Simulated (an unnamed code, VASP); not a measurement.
# Cross-check of Cu2O (Cuprite) between VASP and the unnamed code, part 3 of 3

Aim: how closely do two programs agree when they are given the same cell, functional and k mesh? The cell is taken from a series of runs on this material, whose earlier steps may have relaxed, scaled, displaced or heated it; both programs get it as it stands.

VASP 6.6.1 and the unnamed code.

So far: The starting structure; VASP: zone-centre phonons, PBEsol.

**3. The unnamed code: zone-centre phonons, PBEsol**

Level of this step: the unnamed code beside VASP: Kohn-Sham DFT, plane waves, PBEsol (unnamed code).

The unnamed code runs on its PAW soft_1 files.

The same cell, functional and mesh now go to the unnamed code, which takes its cutoff from its data sets.

Input file input.yaml:

```yaml
crystal:
  lattice:
    - [4.2776429997, 0.0, 0.0]
    - [0.0, 4.2776429997, 0.0]
    - [0.0, 0.0, 4.2776429997]
  atoms:
    - { symbol: O, position: [0.0, 0.0, 0.0] }
    - { symbol: O, position: [0.5, 0.5, 0.5] }
    - { symbol: Cu, position: [0.25, 0.25, 0.25] }
    - { symbol: Cu, position: [0.25, 0.75, 0.75] }
    - { symbol: Cu, position: [0.75, 0.75, 0.25] }
    - { symbol: Cu, position: [0.75, 0.25, 0.75] }
kpoints:
  mp_grid: { grid: [8, 8, 8] }
hamiltonian:
  xc: pbesol
  pseudopotentials: { kind: paw, paw: { folder: soft_1 }, xc_functional: pbe }
scf:
  occupations: { method: fixed }
output:
  eigenvalues: true
phonons:
  method: dfpt
  dielectric: true
  rigid_motions: translations
```

Run with:

```
$ dft run input.yaml --threads 4 --pin off --max-ram 16384MiB --backend cpu --events-out ev --progress --plain --runs-dir out
```

Numbers of over 12 decimals in the logs are rounded to 6 here.

Output:

```text
Engine: dft, aarch64-unknown-linux-gnu
Pseudopotentials: kind: paw
Pseudopotential: O, paw, valence charge 6, recommended cutoff 420 eV (normal), soft_1/O.paw
Pseudopotential: Cu, paw, valence charge 19, recommended cutoff 420 eV (normal), soft_1/Cu.paw
Functional definition: PBEsol
  exchange = pbesol_x
  correlation = pbesol_c
Crystal: 6 atoms, lattice volume = 78.273 Å³
Basis set: ecut = 420 eV, 1551 PW (Γ), exchange–correlation on 60×60×60 points (8 copies of the dense FFT grid, shifted against one another)
Bands: 53, of which v1, the nominal top of the filled ones, is band 44 counted from 1 (43 counted from 0)
Symmetry: 48 space group operations
k-points: 150 of 512 (irreducible under 2 space group operations, time reversal used)
Non-local potential: O, projectors of the file, l = 0: 2, l = 1: 2, l = 2: 1
Non-local potential: Cu, projectors of the file, l = 0: 3, l = 1: 2, l = 2: 3, l = 3: 1
PAW form: soft (Blöchl's): semilocal exchange-correlation on the pseudo side does not see the compensation charge
PAW frozen core: O, regenerated for the run's functional, and the local potential with it (the file was generated under x = pbe(κ = 0.804, μ = 0.219515), c = pbe(β = 0.066725))
PAW frozen core: Cu, regenerated for the run's functional, and the local potential with it (the file was generated under x = pbe(κ = 0.804, μ = 0.219515), c = pbe(β = 0.066725))
PAW one-centre angular grid: O, 110 points (default); XC on 64 Gauss nodes
PAW one-centre angular grid: Cu, 590 points (default); XC on 64 Gauss nodes
Initial density: superposition of atomic densities (chi_scale 0.1, normalization cell, long waves kept (reshape's long-wave potential 0.00 eV rms))
Initial wavefunctions: pseudopotential atomic-orbital guess
Functional: x = pbesol(κ = 0.804, μ = 0.123457), c = pbesol(β = 0.046)
SCF iter   1: F=—  HF=-27474.253745 eV  |F-HF|=—  |Δ(HF+E_count)|=         —  Δρ=8.57e-2  dr2=3.14e0  ethr=3.10e-3  ⟨swp⟩=4.0  Hψ=21596  notcnv=0  defer=703
preconditioner: auto → Resta (q_TF=auto, 2.782 Å⁻¹)  ε∞=11.5  [insulator: Δε(μ)=0.521 eV  Ē_g=9.673 eV  n_scr=26 (ndim 8)  ℏωp=31.4 eV  f_vac=0.005  ε∞_Penn≈11.5]
SCF iter   2: F=—  HF=-27473.912620 eV  |F-HF|=—  |Δ(HF+E_count)|=   3.41e-1  Δρ=2.39e-2  dr2=1.31e-1  ethr=3.10e-3  ⟨swp⟩=2.1  Hψ=13701  notcnv=0  defer=788
SCF iter   3: F=—  HF=-27473.989029 eV  |F-HF|=—  |Δ(HF+E_count)|=   7.64e-2  Δρ=3.44e-2  dr2=4.95e-1  ethr=1.49e-4  ⟨swp⟩=2.0  Hψ=14445  notcnv=0  defer=1009
SCF iter   4: F=—  HF=-27473.971634 eV  |F-HF|=—  |Δ(HF+E_count)|=   1.74e-2  Δρ=1.75e-2  dr2=1.29e-1  ethr=1.49e-4  ⟨swp⟩=2.0  Hψ=16119  notcnv=0  defer=987
SCF iter   5: F=—  HF=-27473.925430 eV  |F-HF|=—  |Δ(HF+E_count)|=   4.62e-2  Δρ=3.35e-3  dr2=3.92e-3  ethr=1.47e-4  ⟨swp⟩=2.0  Hψ=11414  notcnv=0  defer=1022
SCF iter   6: F=—  HF=-27473.928480 eV  |F-HF|=—  |Δ(HF+E_count)|=   3.05e-3  Δρ=1.02e-3  dr2=6.46e-4  ethr=4.46e-6  ⟨swp⟩=2.0  Hψ=13371  notcnv=0  defer=1035
SCF iter   7: F=—  HF=-27473.928610 eV  |F-HF|=—  |Δ(HF+E_count)|=   1.29e-4  Δρ=2.10e-4  dr2=3.54e-5  ethr=7.34e-7  ⟨swp⟩=2.4  Hψ=11217  notcnv=0  defer=733
SCF iter   8: F=—  HF=-27473.928620 eV  |F-HF|=—  |Δ(HF+E_count)|=   1.03e-5  Δρ=1.18e-4  dr2=6.39e-6  ethr=4.02e-8  ⟨swp⟩=2.1  Hψ=11379  notcnv=0  defer=446
SCF iter   9: F=—  HF=-27473.928623 eV  |F-HF|=—  |Δ(HF+E_count)|=   3.31e-6  Δρ=9.18e-6  dr2=5.89e-8  ethr=7.27e-9  ⟨swp⟩=1.0  Hψ=7504  notcnv=0  defer=446
SCF iter  10: F=—  HF=-27473.928623 eV  |F-HF|=—  |Δ(HF+E_count)|=   1.97e-8  Δρ=4.58e-6  dr2=1.34e-8  ethr=6.69e-11  ⟨swp⟩=2.9  Hψ=14762  notcnv=0  defer=446
SCF iter  11: F=—  HF=-27473.928623 eV  |F-HF|=—  |Δ(HF+E_count)|=   2.18e-9  Δρ=1.47e-6  dr2=1.47e-9  ethr=1.52e-11  ⟨swp⟩=1.2  Hψ=7536  notcnv=0  defer=446
SCF iter  12: F=—  HF=-27473.928623 eV  |F-HF|=—  |Δ(HF+E_count)|=  5.82e-11  Δρ=8.26e-7  dr2=2.64e-10  ethr=1.68e-12  ⟨swp⟩=2.0  Hψ=11674  notcnv=0  defer=446
SCF iter  13: F=-27473.928623 eV  HF=-27473.928623 eV  |F-HF|=0.00e0  |Δ(HF+E_count)|=  2.91e-11  Δρ=8.41e-8  dr2=2.89e-12  ethr=1.00e-12  ⟨swp⟩=10.9  Hψ=39285  notcnv=0
SCF 1 converged in 13 iterations: F = -27473.928623 eV  dr2 = 2.89e-12
  greatest PAW one-centre occupation: 1.000 electrons in one spin orbital (limit 2), on the Cu atom at site 5 (counted from 0), in its partial waves of l = 0
DFPT response loops at Γ: preconditioner auto → Resta (q_TF=auto, 2.782 Å⁻¹)  ε∞=11.3 (no band partly filled); β = 1.00, the filter's whole step (`scf.mixing.beta` (0.50) is not read by the response loops at its default; to damp them type it under 1.00, their step now; it binds the ground state too); Broyden in place of MSR1
── the response to a field inside a basis, on 10×10×10 k-points: an SCF that follows is theirs, and a resumed run solves both again ──
Bands: 45, of which v1, the nominal top of the filled ones, is band 44 counted from 1 (43 counted from 0)
k-points: 35
Initial density: handed on by an earlier stage of this run
Initial wavefunctions: pseudopotential atomic-orbital guess (no wavefunctions were taken with the density)
Eigensolver: Dense (35 Hₖ)
SCF iter   1: F=—  HF=-27473.840458 eV  |F-HF|=—  |Δ(HF+E_count)|=         —  Δρ=3.85e-4  dr2=3.65e-5  ethr=1.00e-1
preconditioner: auto → Resta (q_TF=auto, 2.782 Å⁻¹)  ε∞=29.4  [insulator: Δε(μ)=0.497 eV  Ē_g=5.892 eV  n_scr=26 (ndim 8)  ℏωp=31.4 eV  f_vac=0.020  ε∞_Penn≈29.4]
SCF iter   2: F=—  HF=-27473.840499 eV  |F-HF|=—  |Δ(HF+E_count)|=   4.07e-5  Δρ=8.10e-4  dr2=2.69e-4  ethr=4.15e-8
SCF iter   3: F=—  HF=-27473.840507 eV  |F-HF|=—  |Δ(HF+E_count)|=   7.81e-6  Δρ=3.25e-4  dr2=3.88e-5  ethr=4.15e-8
SCF iter   4: F=—  HF=-27473.840467 eV  |F-HF|=—  |Δ(HF+E_count)|=   4.01e-5  Δρ=6.49e-5  dr2=9.06e-7  ethr=4.15e-8
SCF iter   5: F=—  HF=-27473.840470 eV  |F-HF|=—  |Δ(HF+E_count)|=   3.89e-6  Δρ=3.29e-5  dr2=3.69e-7  ethr=1.03e-9
SCF iter   6: F=-27473.840471 eV  HF=-27473.840471 eV  |F-HF|=5.81e-9  |Δ(HF+E_count)|=   4.08e-7  Δρ=9.71e-6  dr2=5.90e-8  ethr=4.20e-10
SCF 1 converged in 6 iterations: F = -27473.840471 eV  dr2 = 5.90e-8
DFPT response loops at Γ: preconditioner auto → Resta (q_TF=auto, 2.782 Å⁻¹)  ε∞=11.0 (no band partly filled); β = 1.00, the filter's whole step (`scf.mixing.beta` (0.50) is not read by the response loops at its default; to damp them type it under 1.00, their step now; it binds the ground state too); Broyden in place of MSR1
WARN: field response: ε∞ stands inside a basis, on 10×10×10 points; the force constants stand on the 8×8×8 k-mesh, whose period is 9.64 times the interband length at k = (0.0000, 0.0000, 0.0000), direct gap 0.467 eV, under 14: take them and everything formed from them as unconverged, and compare with a denser kpoints.mp_grid
SCF converged after 13 iterations
Free energy (F): -27473.928623 eV
Harris-Foulkes:  -27473.928623 eV  (|F-HF|=0.00e0)
Internal energy: -27473.928623 eV  (E = F + TS)
E sigma→0 (E₀):  -27473.928623 eV
Fermi energy:    10.348855 eV
--- Per-component energies (eV) ---
  E_band       = -1877.212405
  E_kinetic    = 1373.287088
  E_local      = -21637.325780  (includes V_loc(G=0)·N_el)
  E_nonlocal   = 3694.640649
  E_hartree    = 9142.234294
  E_xc         = -407.622672
  E_vxc        = -526.339323  (∫ρ·V_xc dr)
  E_paw        = -7440.308485  (= ΣΔE_a)
  E_vpaw       = -3065.947804  (= ΣTr[D̂ρ^β])
  E_aug_tail   = 0.004250  (compensation charges beyond the density's cutoff)
  E_ewald      = -12199.733354
  E_core_change = 0.895386  (= ΣΔE_core)
  E_smearing   = -0.000000  (= −TS)
  E_closure    = -0.000000  (closes the sum)
  Σ components = -27473.928623   (vs F -27473.928623, Δ=0.00e0)
--- Band table (eV; the first three rows and the last of 150) ---
  k-point 0: bands = [... 40 lower, 8.8307, 10.3489, 10.3489, 10.3489, 10.8161, 11.5402, 11.5402, 18.1373, ... 5 higher]
  k-point 1: bands = [... 40 lower, 8.8155, 9.7655, 10.3104, 10.3104, 10.9524, 11.7926, 12.1642, 17.8107, ... 5 higher]
  k-point 2: bands = [... 40 lower, 8.8322, 9.0014, 10.2002, 10.2002, 11.3417, 12.4516, 12.8891, 17.2494, ... 5 higher]
  k-point 149: bands = [... 40 lower, 9.3508, 9.7928, 9.7928, 9.7928, 12.7377, 12.7377, 12.7377, 15.1424, ... 5 higher]
--- Phonons (Γ-DFPT): 2 representative perturbations + reference, on 150 of 512 k-points (Σ response iterations 8) ---
  k mesh reduced under 2 symmetry operations, with k and −k counted as one. Each operation leaves every solved perturbation unchanged. A smaller set is not considered because the run solves the response to a homogeneous field
  ASR residual: 4.958e-5 → 0.000e0 eV/Å²; symmetrization residual: 1.714e-6 eV/Å²
  ASR residual per site (eV/Å²): 4.96e-5 4.96e-5 2.37e-5 2.37e-5 2.37e-5 2.37e-5
  Γ frequencies (cm⁻¹): 0.00 0.00 0.00 71.55 71.55 71.55 80.12 80.12 149.68 149.68 149.68 334.04 497.28 497.28 497.28 608.17 608.17 608.17
  ε∞ (high-frequency dielectric tensor):
        9.312392     0.000000    -0.000000
        0.000000     9.312392     0.000000
       -0.000000     0.000000     9.312392
  ε⁰ (static dielectric tensor: ions relaxed, cell fixed):
       10.148159     0.000000     0.000000
        0.000000    10.148159    -0.000000
        0.000000    -0.000000    10.148159
  ε⁰ − ε∞ (ionic part):
        0.835767     0.000000     0.000000
        0.000000     0.835767    -0.000000
        0.000000    -0.000000     0.835767
  softest optical mode at Γ: 71.55 cm⁻¹; the repairs (sum rule, projections) moved no ω² at Γ by more than (1.17 cm⁻¹)²
  Born effective charges Z* (e; rows j = field, columns β = displacement):
    site 0:
        -1.63519    0.00000   -0.00000
         0.00000   -1.63519    0.00000
         0.00000    0.00000   -1.63519
    site 1:
        -1.63519    0.00000   -0.00000
         0.00000   -1.63519    0.00000
         0.00000    0.00000   -1.63519
    site 2:
         0.81760    0.41108    0.41108
         0.41108    0.81760    0.41108
         0.41108    0.41108    0.81760
    site 3:
         0.81760   -0.41108   -0.41108
        -0.41108    0.81760    0.41108
        -0.41108    0.41108    0.81760
    site 4:
         0.81760    0.41108   -0.41108
         0.41108    0.81760   -0.41108
        -0.41108   -0.41108    0.81760
    site 5:
[...]
Z* charge neutrality: 1.296e-3 e pre-enforcement
  solved inside a basis spanned on kpoints, on 10×10×10 k-points transformed towards the longest dipole: ε∞ is read to err by 3.0e-2, Z* by 2.0e-2 e (field_mesh: kpoints solves on kpoints); Z* is corrected for what the basis lacks
  optical modes at Γ without the LO–TO term, one row a degenerate level:
      ω (cm⁻¹)  modes    IR ((D/Å)²/amu)
[...]
optical modes at Γ + LO–TO along q̂ = [1.0000, 0.0000, 0.0000]:
      ω (cm⁻¹)  modes    IR ((D/Å)²/amu)
[...]
optical modes at Γ + LO–TO along q̂ = [0.0000, 1.0000, 0.0000]:
      ω (cm⁻¹)  modes    IR ((D/Å)²/amu)
[...]
optical modes at Γ + LO–TO along q̂ = [0.0000, 0.0000, 1.0000]:
      ω (cm⁻¹)  modes    IR ((D/Å)²/amu)
         71.55      3             0.0000
         80.12      2             0.0000
        149.68      2             0.2800
        150.95      1             0.1209
        334.04      1             0.0000
        497.28      3             0.0000
        608.17      2            18.0661
        629.55      1             9.0521
```

Elapsed: 2.2 min, on 4 threads of Arm Neoverse V1, shared host; peak memory 2.5 GiB.

**4. Comparison**

Known differences besides the potentials themselves: fixed occupations in the unnamed code, narrow Gaussian smearing in VASP; VASP's response is taken on the typed mesh, the unnamed code refines its own for the field response alone; the data sets hold 88 valence electrons in the unnamed code (on its PAW soft_1 files) and 56 in VASP; the cutoff is 420 eV in the unnamed code and 600 eV in VASP; the unnamed code makes its cores anew for this functional, VASP keeps those of its PBE data sets. Total energies have different zeros and are not compared.

Both answers:

```csv
quantity,unnamed code,VASP,difference
ε∞ xx,9.31,9.33,-0.19 %
ε∞ yy,9.31,9.33,-0.19 %
ε∞ zz,9.31,9.33,-0.19 %
Born charge of O1 (mean of the diagonal) (e),-1.64,-1.66,+0.02
Born charge of Cu3 (mean of the diagonal) (e),0.82,0.83,-0.01
optical mode 1 to 3 (cm⁻¹),71.5,67.7,+5.61 %
optical mode 4 to 5 (cm⁻¹),80.1,77.3,+3.60 %
optical mode 6 to 8 (cm⁻¹),149.7,147.5,+1.48 %
optical mode 9 (cm⁻¹),334.0,340.5,-1.89 %
optical mode 10 to 12 (cm⁻¹),497.3,506.6,-1.83 %
optical mode 13 to 15 (cm⁻¹),608.2,619.1,-1.76 %
```

Modes are paired by rising frequency, not by their patterns, so a pair may set unlike modes beside each other; they are those without the splitting of longitudinal modes.

**5. Results**

| Property | Result |
| --- | --- |
| r.m.s. difference of the optical zone-centre modes, each program's sorted by frequency (zone-centre phonons, PBEsol) | 7.0 cm⁻¹ |
| difference in optical mode 1 to 3 (zone-centre phonons, PBEsol) | +5.6 % |

The r.m.s. difference of the optical zone-centre modes, each program's sorted by frequency is 7.0 cm⁻¹ (zone-centre phonons, PBEsol). The data sets hold unlike numbers of valence electrons (88 in the unnamed code and 56 in VASP), so part of the differences may come from the potentials. Among the rows given in per cent, the largest difference of the zone-centre phonons, PBEsol pair is in optical mode 1 to 3, +5.6 %. Such differences can come from data sets, numerical settings and the points named under the comparisons, not from the functional's error against experiment.

[Lines on the potential files, build, host, timing and source positions are cut from VASP's logs without a mark.]

[Logs are printed without paths, hosts, clocks, repeated set-up lines and the standing remarks that a program may print on its own settings, such as how far it seeks lower states.]

[Hosts, paths, dates, database ids (printed as entryN), source tags and the programs' standing remarks are cut or masked in the printed files.]

[VASP runs that did not converge can be left out without a line of their own.]
